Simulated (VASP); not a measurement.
# Si30B (a cell with a defect) in VASP: further runs, part 3 of 3

VASP 6.6.1. Earlier steps stand in the parts before.

## (6) Single point, LDA

The input, INCAR:

```
ALGO = Normal
EDIFF = 1E-6
ENCUT = 420
GGA_COMPAT = F
ISIF = 2
ISMEAR = -1
LASPH = T
LCHARG = F
LREAL = Auto
LWAVE = F
NBANDS = 82
NELECT = 124.0
NELM = 120
PREC = Accurate
SIGMA = 0.01
```

The input, KPOINTS:

```
Automatic mesh
0
Gamma
  1 1 1
  0.25 0.25 0.25
```

The input, POSCAR:

```
Si30B
1.0
   -5.4697269702      5.4697269702      5.4697269702
    5.4697269702     -5.4697269702      5.4697269702
    5.4697269702      5.4697269702     -5.4697269702
Si B
30 1
Direct
    0.0005208002      0.0053283857      0.2500495499
   -0.0048642514      0.2450017652     -0.0001371848
    0.0030210674      0.4990926449      0.7505257387
    0.0020105578      0.7499454761      0.5002364494
    0.2470536223     -0.0023945325     -0.0001214574
    0.2501690756      0.2547937083      0.7555636136
    0.2506863405      0.7507403001      0.2545026838
    0.4945774606     -0.0014825230      0.7447283978
    0.5018242413      0.2726054872      0.5008197788
    0.5006468724      0.4991635158      0.2725081468
    0.4946368244      0.7432971816     -0.0052642175
    0.7472037013      0.0001077501      0.4980370072
    0.7515488924      0.2493743188      0.2493690018
    0.7492286620      0.5019714665      0.0025394971
    0.7296353527      0.7274375613      0.7274077372
   -0.0002495166      0.0015122013      0.5002186561
    0.0079319109      0.2617050926      0.2584111802
   -0.0004797011      0.5000465049      0.0014997803
   -0.0030132944      0.7470753527      0.7476712491
    0.2527813244      0.0062466521      0.2549234127
    0.2519513852      0.2516517603      0.0086501208
    0.2469012563      0.4960854599      0.7368560785
    0.2483297014      0.7409796610      0.5005432632
    0.4976355453     -0.0028928634     -0.0016743307
    0.4997926219      0.2559337557      0.7480764371
    0.4978832996      0.7448705015      0.2510191577
    0.7432072032     -0.0092308301      0.7432840670
    0.7492727759      0.2526865732      0.5005703585
    0.7480282564      0.4993112904      0.2524760071
    0.7466054547      0.7489704422     -0.0058183005
    0.5549862892      0.4996968159      0.5002449744
```

Potentials or basis: VASP PAW LDA potentials, release 64 (Si, B).

The run is started by

```bash
$ cat potpaw_LDA.64/Si/POTCAR potpaw_LDA.64/B/POTCAR > POTCAR
$ mpirun -np 1 vasp_std > vasp.out
```

It took 2.3 min on 1 thread of Intel Xeon (Emerald Rapids), shared host; peak memory 0.44 GiB.

The run converged. Its results:

```yaml
Free_energy: -173.6515 eV
Largest_force: 0.127 eV/Å
```

Forces on the atoms (eV/Å):
```
Si  -0.017 -0.054 -0.010
Si  -0.012  0.013  0.059
Si   0.028 -0.035  0.016
Si  -0.004 -0.032 -0.012
Si  -0.001  0.007 -0.004
Si  -0.076  0.004  0.017
Si   0.051 -0.015  0.016
Si  -0.013  0.059  0.014
Si  -0.006 -0.005  0.041
Si   0.008  0.037  0.008
Si   0.015  0.013 -0.046
Si  -0.010 -0.001 -0.007
Si   0.022  0.003 -0.031
Si  -0.001 -0.007 -0.002
Si  -0.036 -0.001 -0.016
Si   0.026  0.035  0.007
Si  -0.054 -0.019 -0.100
Si  -0.036  0.017 -0.022
Si  -0.025  0.015 -0.021
Si  -0.013 -0.016  0.027
Si   0.028 -0.037 -0.016
Si   0.111  0.057 -0.021
Si   0.021 -0.080  0.042
Si  -0.007 -0.025  0.041
Si   0.018 -0.020 -0.044
Si   0.017  0.032  0.008
Si   0.041 -0.013 -0.015
Si  -0.018 -0.014  0.021
Si   0.009  0.028  0.023
Si  -0.032  0.017 -0.014
B   -0.035  0.038  0.041
```

Levels at points of the mesh, in eV from the Fermi level:
```csv
k point,band 59,band 60,band 61,band 62,band 63,band 64,band 65,band 66
"(0.25, 0.25, 0.25)",-1.20,-1.19,-1.17,-0.01,0.01,0.10,0.89,0.89
```

Caveat: the k points lie up to 0.81 Å⁻¹ apart, too coarse for converged energies, forces and pressures; the cell carries a net charge on a neutralising background, which shifts energy and pressure; the cell is charged against a uniform background, so pressure and absolute levels hang on convention.

## (7) Single point, PBE

The input, INCAR:

```
SYSTEM = Si30B
ALGO     = Normal         ! electronic algorithm
EDIFF    = 1E-6           ! SCF threshold, eV
ENCUT    = 420            ! plane-wave cutoff, eV
GGA      = PE             ! functional
GGA_COMPAT= .False.      
ISIF     = 2              ! what is computed and relaxed
ISMEAR   = -1             ! smearing method
LASPH    = .True.         ! aspherical terms in the spheres
LCHARG   = .False.        ! write CHGCAR
LREAL    = Auto         
LWAVE    = .False.        ! write WAVECAR
NBANDS   = 82             ! bands
NELECT   = 124.0        
NELM     = 120            ! most SCF steps
PREC     = Accurate       ! precision mode
SIGMA    = 0.01           ! smearing width, eV
```

The input, KPOINTS:

```
k-points
0
Gamma
  1 1 1
  0 0 0
```

POSCAR is that of step 6.

Potentials or basis: VASP PAW PBE potentials, release 64 (Si, B).

The run is started by

```bash
$ cat potpaw_PBE.64/Si/POTCAR potpaw_PBE.64/B/POTCAR > POTCAR
$ mpirun -np 1 vasp_gam > vasp.out
```

Wall time 98 s (1 thread of Intel Xeon 8481C, shared host); peak memory 0.53 GiB.

It converged, with:

```yaml
Free_energy: -156.4319 eV
Largest_force: 0.462 eV/Å
```

Forces on the atoms (eV/Å):
```
Si   0.015  0.232 -0.150
Si  -0.020 -0.151  0.420
Si   0.102 -0.165  0.031
Si  -0.043 -0.068 -0.157
Si  -0.013  0.096  0.024
Si  -0.436  0.044 -0.148
Si  -0.219 -0.140  0.006
Si   0.158  0.410  0.028
Si   0.112 -0.139  0.051
Si   0.140  0.100 -0.071
Si   0.137  0.004  0.248
Si  -0.104  0.037 -0.006
Si   0.148  0.017 -0.086
Si  -0.043  0.056  0.076
Si  -0.065 -0.084 -0.119
Si   0.101 -0.031  0.155
Si   0.227  0.114  0.083
Si   0.029  0.167 -0.133
Si  -0.084  0.008 -0.039
Si   0.076  0.046  0.050
Si   0.224 -0.032  0.025
Si  -0.090 -0.254  0.076
Si  -0.030  0.024 -0.169
Si  -0.174 -0.108 -0.042
Si  -0.036 -0.174 -0.039
Si  -0.055  0.047 -0.103
Si   0.009  0.029 -0.200
Si  -0.017 -0.036  0.094
Si   0.027  0.049  0.031
Si  -0.043 -0.122  0.056
B   -0.034  0.023  0.008
```

Levels at points of the mesh, in eV from the Fermi level:
```csv
k point,band 58,band 59,band 60,band 61,band 62,band 63,band 64,band 65
"(0.00, 0.00, 0.00)",-1.84,-1.14,-1.13,-1.13,0.00,0.00,0.02,0.13
```

Caveat: the k points lie up to 0.81 Å⁻¹ apart, too coarse for converged energies, forces and pressures; the cell carries a net charge on a neutralising background, which shifts energy and pressure; the cell is charged against a uniform background, so pressure and absolute levels hang on convention.
